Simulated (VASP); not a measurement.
# TePb2Se (C2/m) in VASP: a series of runs

Runs on TePb2Se. Level: PBEsol. Tasks: single point.

All numbers are computed with VASP 6.6.1; they aren't measurements. Logs are shortened: lines on timing, memory, paths and dates and some standing lists are left out, and cuts for length are marked.

## Step 1: The cell of the first run

It takes space group C2/m (No. 12, monoclinic). Conventional cell: a = 7.940 Å, b = 4.404 Å, c = 7.798 Å, α = 90.00°, β = 109.84°, γ = 90.00°. Te (site symmetry 2/m) has 6 Pb at 3.23 to 3.29 Å within 4.2 Å. Within 4.1 Å of Pb (site symmetry m) lie 3 Se at 3.09 to 3.15 Å and 3 Te at 3.23 to 3.29 Å. Se (site symmetry 2/m) has 6 Pb at 3.09 to 3.15 Å within 4.1 Å.

## Step 2: Single point, PBEsol (strain -0.0200 x Voigt [1, -1, 0, 0, 0, 0])

Contents of INCAR:

```
SYSTEM = TePb2Se
ALGO = Normal
EDIFF = 1E-6
ENCUT = 520
GGA = PS
ISIF = 2
ISMEAR = 0
LASPH = .TRUE.
LCHARG = .FALSE.
LREAL = .FALSE.
LWAVE = .FALSE.
NBANDS = 28
NELM = 100
PREC = Accurate
SIGMA = 0.05
```

Contents of KPOINTS:

```
k-points
0
G
  9 9 9
  0 0 0
```

Contents of POSCAR:

```
TePb2Se
1.0
    2.2021571089      1.3233105302      7.3349964561
   -2.2021571089      1.3233105302      7.3349964561
    0.0000000000     -2.6466210604      7.3349964561
Te Pb Se
1 2 1
Direct
    0.5000000000      0.5000000000      0.5000000000
    0.7446973700      0.7446973700      0.7446973700
    0.2553026300      0.2553026300      0.2553026300
    0.0000000000      0.0000000000      0.0000000000
```

Potentials or basis: VASP PAW PBE potentials, release 64 (Te, Pb_d, Se).

On the command line:

```sh
$ cat potpaw_PBE.64/Te/POTCAR potpaw_PBE.64/Pb_d/POTCAR potpaw_PBE.64/Se/POTCAR > POTCAR
$ mpirun -np 1 vasp_std > vasp.out
```

OUTCAR:

```text
SYSTEM = TePb2Se
   EDIFF = 1E-6
   ENCUT = 520
   GGA = PS
   ISIF = 2
   ISMEAR = 0
   LASPH = .TRUE.
   LREAL = .FALSE.
   NELM = 100
   PREC = Accurate

 ion  position               nearest neighbor table
   1  0.500  0.500  0.500-   3 3.23   3 3.23   2 3.23   2 3.23   3 3.29   2 3.29
   2  0.745  0.745  0.745-   4 3.09   4 3.09   4 3.15   1 3.23   1 3.23   1 3.29
   3  0.255  0.255  0.255-   4 3.09   4 3.09   4 3.15   1 3.23   1 3.23   1 3.29
   4  0.000  0.000  0.000-   2 3.09   2 3.09   3 3.09   3 3.09   2 3.15   3 3.15

  LATTYP: Found a base centered monoclinic cell.
 ALAT       =     7.9398631812
 B/A-ratio  =     0.5547090822
 C/A-ratio  =     0.9821164157
 COS(beta)  =    -0.3394030769

  Lattice vectors:

 A1 = (   2.2021571089,   3.9699315906,   0.0000000000)
 A2 = (  -2.2021571089,   3.9699315906,   0.0000000000)
 A3 = (   0.0000000000,  -2.6466210604,   7.3349964561)

Analysis of symmetry for initial positions (statically):
=====================================================================
 Subroutine PRICEL returns:
 Original cell was already a primitive cell.

 Routine SETGRP: Setting up the symmetry group for a
 base centered monoclinic supercell.

 Subroutine GETGRP returns: Found  4 space group operations
 (whereof  4 operations were pure point group operations)
 out of a pool of  4 trial point group operations.

The static configuration has the point symmetry C_2h.

Analysis of symmetry for dynamics (positions and initial velocities):
=====================================================================
 Subroutine PRICEL returns:
 Original cell was already a primitive cell.

 Routine SETGRP: Setting up the symmetry group for a
 base centered monoclinic supercell.

 Subroutine GETGRP returns: Found  4 space group operations
 (whereof  4 operations were pure point group operations)
 out of a pool of  4 trial point group operations.

The dynamic configuration has the point symmetry C_2h.

 Subroutine INISYM returns: Found  4 space group operations
 (whereof  4 operations are pure point group operations),
 and found     1 'primitive' translations

----------------------------------------------------------------------------------------

                                     Primitive cell

  volume of cell :     128.2511

  direct lattice vectors                    reciprocal lattice vectors
     2.202157109  1.323310530  7.334996456     0.227050104  0.125946755  0.045444239
[... 84 lines left out ...]
   ISPIN  =      1    spin polarized calculation?
   LNONCOLLINEAR =      F non collinear calculations
   LSORBIT =      F    spin-orbit coupling
   LASPH  =      T    aspherical Exc in radial PAW
   ENCUT  =  520.0 eV  38.22 Ry    6.18 a.u.  14.45 14.45 14.50*2*pi/ulx,y,z
   NELM   =    100;   NELMIN=  2; NELMDL= -5     # of ELM steps
   EDIFF  = 0.1E-05   stopping-criterion for ELM
   LREAL  =      F    real-space projection
   EDIFFG = 0.1E-04   stopping-criterion for IOM
   NSW    =      0    number of steps for IOM
   IBRION =     -1    ionic relax: 0-MD 1-quasi-New 2-CG
   NFREE  =      0    steps in history (QN), initial steepest desc. (CG)
   ISIF   =      2    stress and relaxation
   ISYM   =      2    0-nonsym 1-usesym 2-fastsym
   POTIM  = 0.5000    time-step for ionic-motion
   TEBEG  =    0.0;   TEEND  =   0.0 temperature during run
   PSTRESS=    0.0 pullay stress
   NELECT =      40.0000    total number of electrons
   NUPDOWN=      -1.0000    fix difference up-down
   EMIN   =  10.00;   EMAX   =-10.00  energy-range for DOS
   EFERMI =   0.00;   METHOD = LEGACY
   ISMEAR =     0;   SIGMA  =   0.05  broadening in eV -4-tet -1-fermi 0-gaus
   EFERMI_NEDOS =   21; number of points for ismear=-14 and -15
   IALGO  =     38    algorithm
   IMIX   =      4    mixing-type and parameters
     AMIX     =   0.40;   BMIX     =  1.00
     AMIX_MAG =   1.60;   BMIX_MAG =  1.00
  volume/ion in A,a.u.               =      32.06       216.37
  Fermi-wavevector in a.u.,A,eV,Ry     =   1.110217  2.098005 16.770284  1.232581
  Thomas-Fermi vector in A             =   2.246766
   LORBIT       =      0    0 simple, 1 ext, 2 COOP (PROOUT), +10 PAW based schemes
   GGA     = PS    functional components
   LHFCALC =     F    Hartree Fock is set to
   AEXX    =    0.0000 exact exchange contribution
   IVDW    =     0    specifies the selected vdW correction
   LEPSILON=     F    determine dielectric tensor
   LRPA    =     F    only Hartree local field effects (RPA)
 non-spin polarized calculation
 Gauss-broadening in eV      SIGMA  =   0.05
  energy-cutoff  :      520.00
  volume of cell :      128.25
 maximum number of plane-waves:      3482
 NGX is ok and might be reduce to    60
   NGX = 29   NGY = 29   NGZ = 29

 number of electron      39.9999999 magnetization

 Free energy of the ion-electron system (eV)
  ---------------------------------------------------
  ext. energy  EPLUGINS =         0.00000000
  ---------------------------------------------------
  free energy    TOTEN  =       -17.10650829 eV

  energy without entropy =      -17.10650829  energy(sigma->0) =      -17.10650829

 E-fermi :   5.1297     XC(G=0):  -9.4655

 val. band max:        4.8558468581   @ k =   0.0000   0.0000   0.0000
 cond. band min:       5.3722595978   @ k =   0.0000   0.0000   0.0000
 fundamental gap:      0.5164127398
 Fermi energy:         5.1297157418

 k-point     1 :       0.0000    0.0000    0.0000
  band No.  band energies     occupation
      1     -11.8071      2.00000
      2     -11.7952      2.00000
      3     -11.7907      2.00000
      4     -11.7867      2.00000
      5     -11.7810      2.00000
      6     -11.7792      2.00000
[... 733 lines left out ...]
     27      10.7078      0.00000
     28      12.9283      0.00000

 [... further k-points ...]
[... 5 lines left out ...]
  --------------------------------------------------------------------------------------
  -------------------------------------------------------------------------------------
  Total       -0.5267046     -2.2887013     -1.3931915      0.0000000      0.4902062      0.0000000
  in kB       -6.5798570    -28.5916008    -17.4044444      0.0000000      6.1239014      0.0000000
  external PRESSURE =     -17.5253007 kB  Pullay stress =       0.0000000 kB

 VOLUME and BASIS-vectors are now :
 -----------------------------------------------------------------------------
  energy-cutoff  :      520.00
  volume of cell :      128.25
      direct lattice vectors                 reciprocal lattice vectors
     2.202157109  1.323310530  7.334996456     0.227050104  0.125946755  0.045444239
    -2.202157109  1.323310530  7.334996456    -0.227050104  0.125946755  0.045444239
     0.000000000 -2.646621060  7.334996456     0.000000000 -0.251893509  0.045444239

 POSITION                                       TOTAL-FORCE (eV/Angst)
 -----------------------------------------------------------------------------------
      0.00000      0.00000     11.00249         0.000000     -0.000000      0.000000
      0.00000      0.00000     16.38706         0.000000     -0.021803     -0.021557
      0.00000      0.00000      5.61793         0.000000      0.021803      0.021557
      0.00000      0.00000      0.00000         0.000000     -0.000000      0.000000
 -----------------------------------------------------------------------------------
    total drift:                               -0.000000      0.000000     -0.000000

  FREE ENERGIE OF THE ION-ELECTRON SYSTEM (eV)
  ---------------------------------------------------
  free  energy   TOTEN  =       -17.1065082850 eV

  energy  without entropy=      -17.1065082850  energy(sigma->0) =      -17.10650829
```

stdout:

```text
POSCAR found type information on POSCAR TePbSe
 POSCAR found :  3 types and       4 ions
 scaLAPACK will be used
 -----------------------------------------------------------------------------
|                                                                             |
|                                                                             |
|     You enforced a specific xc type in the INCAR file but a different       |
|     I HOPE YOU KNOW WHAT YOU ARE DOING!                                     |
|                                                                             |
 -----------------------------------------------------------------------------

 LDA part: xc-table for (Slater+PW92), standard interpolation
 POSCAR, INCAR and KPOINTS ok, starting setup
 FFT: planning ... GRIDC
 FFT: planning ... GRID_SOFT
 FFT: planning ... GRID
 WAVECAR not read
 entering main loop
```

Wall time 12 min (1 thread of Intel Xeon 6975P-C (Granite Rapids), shared host); peak memory 1 GiB.

Results:

| Quantity | Value |
| --- | --- |
| Free energy | -17.1065 eV |
| Pressure | -1.8 GPa |
| Largest force | 0.031 eV/Å |
| Band gap on the k mesh | 0.52 eV, direct |

Forces on the atoms (eV/Å):
```
Te   0.000  0.000  0.000
Pb   0.000 -0.022 -0.022
Pb   0.000  0.022  0.022
Se   0.000  0.000  0.000
```

Caveat: the cell differs from its parent crystal (strain -0.0200 x Voigt [1, -1, 0, 0, 0, 0]); the PAW data sets were made with another functional, which shifts forces and pressure a little; spin-orbit coupling is left out, which moves the levels of the heavy elements. A k mesh can miss the band edges.

## Step 3: Single point, PBEsol (strain -0.0100 x Voigt [1, -1, 0, 0, 0, 0])

Contents of INCAR:

```
  PREC = Accurate
  ENCUT = 520
  EDIFF = 1E-6
  ISMEAR = 0
  SIGMA = 0.05
  LREAL = False
  LASPH = True
  NELM = 100
  ALGO = Normal
  ISIF = 2
  LWAVE = False
  LCHARG = False
  GGA = PS
  NBANDS = 28
```

Contents of KPOINTS:

```
regular mesh
0
Gamma
  9 9 9
```

Contents of POSCAR:

```
TePb2Se
1.0
    2.2246280998      1.3103368976      7.3349964561
   -2.2246280998      1.3103368976      7.3349964561
    0.0000000000     -2.6206737951      7.3349964561
Te Pb Se
1 2 1
Direct
    0.5000000000      0.5000000000      0.5000000000
    0.7446973700      0.7446973700      0.7446973700
    0.2553026300      0.2553026300      0.2553026300
    0.0000000000      0.0000000000      0.0000000000
```

Potentials or basis: VASP PAW PBE potentials, release 64 (Te, Pb_d, Se).

On the command line:

```sh
$ cat potpaw_PBE.64/Te/POTCAR potpaw_PBE.64/Pb_d/POTCAR potpaw_PBE.64/Se/POTCAR > POTCAR
$ mpirun -np 1 vasp_std > vasp.out
```

It took 12 min on 1 thread of Intel Xeon 6975P-C (Granite Rapids), shared host; peak memory 1 GiB.

It converged, with:

- Free energy: -17.1194 eV
- Pressure: -1.8 GPa
- Largest force: 0.023 eV/Å
- Band gap on the k mesh: 0.56 eV, direct

Forces in eV/Å, atoms in the order of the input:
```
Te   0.000  0.000  0.000
Pb   0.000 -0.011 -0.020
Pb   0.000  0.011  0.020
Se   0.000  0.000  0.000
```

Stress tensor (GPa, compression positive):
```
-1.25  0.00  0.00
 0.00 -2.36  0.32
 0.00  0.32 -1.78
```

Levels at points of the mesh, in eV from the valence-band top:
```
           k point  band 16  band 17  band 18  band 19  band 20  band 21  band 22  band 23  band 24  band 25
(0.00, 0.00, 0.00)    -1.63    -1.42    -0.82    -0.75     0.00     0.56     1.48     1.57     4.19     4.39
```

Caveat: the cell differs from its parent crystal (strain -0.0100 x Voigt [1, -1, 0, 0, 0, 0]); the PAW data sets were made with another functional, which shifts forces and pressure a little; spin-orbit coupling is left out, which moves the levels of the heavy elements. A k mesh can miss the band edges.

## Step 4: Single point, PBEsol (strain +0.0150 x Voigt [1, -1, 0, 0, 0, 0])

Contents of INCAR:

```
SYSTEM = TePb2Se
PREC = Accurate ; ENCUT = 520
EDIFF = 1E-7 ; ISMEAR = 0
SIGMA = 0.05 ; LREAL = .False.
LASPH = .True. ; NELM = 100
ALGO = Normal ; ISIF = 2
LWAVE = .False. ; LCHARG = .False.
GGA = PS ; NBANDS = 28
```

Contents of KPOINTS:

```
regular mesh
0
Gamma
  9 9 9
  0 0 0
```

Contents of POSCAR:

```
TePb2Se
1.0
    2.2808055771      1.2779028159      7.3349964561
   -2.2808055771      1.2779028159      7.3349964561
    0.0000000000     -2.5558056319      7.3349964561
Te Pb Se
1 2 1
Direct
    0.5000000000      0.5000000000      0.5000000000
    0.7446973700      0.7446973700      0.7446973700
    0.2553026300      0.2553026300      0.2553026300
    0.0000000000      0.0000000000      0.0000000000
```

On the command line:

```sh
$ cat potpaw_PBE.64/Te/POTCAR potpaw_PBE.64/Pb_d/POTCAR potpaw_PBE.64/Se/POTCAR > POTCAR
$ mpirun -np 1 vasp_std > vasp.out
```

Wall time 12 min (1 thread of Intel Xeon 6975P-C (Granite Rapids), shared host); peak memory 1 GiB.

The run converged. Its results:

```yaml
Free_energy: -17.1139 eV
Pressure: -1.8 GPa
Largest_force: 0.026 eV/Å
Band_gap_on_the_k_mesh: 0.54 eV, direct
```

Forces on the atoms (eV/Å):
```
Te   0.000  0.000  0.000
Pb   0.000  0.017 -0.020
Pb   0.000 -0.017  0.020
Se   0.000  0.000  0.000
```

Stress tensor (GPa, compression positive):
```
-2.63  0.00  0.00
 0.00 -0.94 -0.52
 0.00 -0.52 -1.76
```

Levels at points of the mesh, in eV from the valence-band top:
```tsv
k point	band 16	band 17	band 18	band 19	band 20	band 21	band 22	band 23	band 24	band 25
(0.00, 0.00, 0.00)	-1.68	-1.41	-0.85	-0.75	0.00	0.54	1.43	1.60	4.20	4.23
```

Caveat: the cell differs from its parent crystal (strain +0.0150 x Voigt [1, -1, 0, 0, 0, 0]); the PAW data sets were made with another functional, which shifts forces and pressure a little; spin-orbit coupling is left out, which moves the levels of the heavy elements. A k mesh can miss the band edges.

## Step 5: The runs side by side

```csv
cell,gap on the mesh (eV),pressure (GPa),largest force (eV/Å)
"a = 7.772, b = 7.772, c = 7.798 Å, angles 33.9, 33.9, 32.9°, 4 atoms",0.52,-1.8,0.03
"a = 7.776, b = 7.776, c = 7.789 Å, angles 33.7, 33.7, 33.2°, 4 atoms",0.56,-1.8,0.02
"a = 7.787, b = 7.787, c = 7.768 Å, angles 33.3, 33.3, 34.1°, 4 atoms",0.54,-1.8,0.03
```

Alike in all rows: task single point; level PBEsol; potentials or basis VASP PAW PBE potentials, release 64 (Te, Pb_d, Se); no spin polarisation; k mesh 9 × 9 × 9; cutoff (eV) 520; smearing gaussian 0.05 eV.

Caveats: the PAW data sets were made with another functional, which shifts forces and pressure a little; spin-orbit coupling is left out, which moves the levels of the heavy elements.

Absolute energies hang on the potentials; compare differences alone.
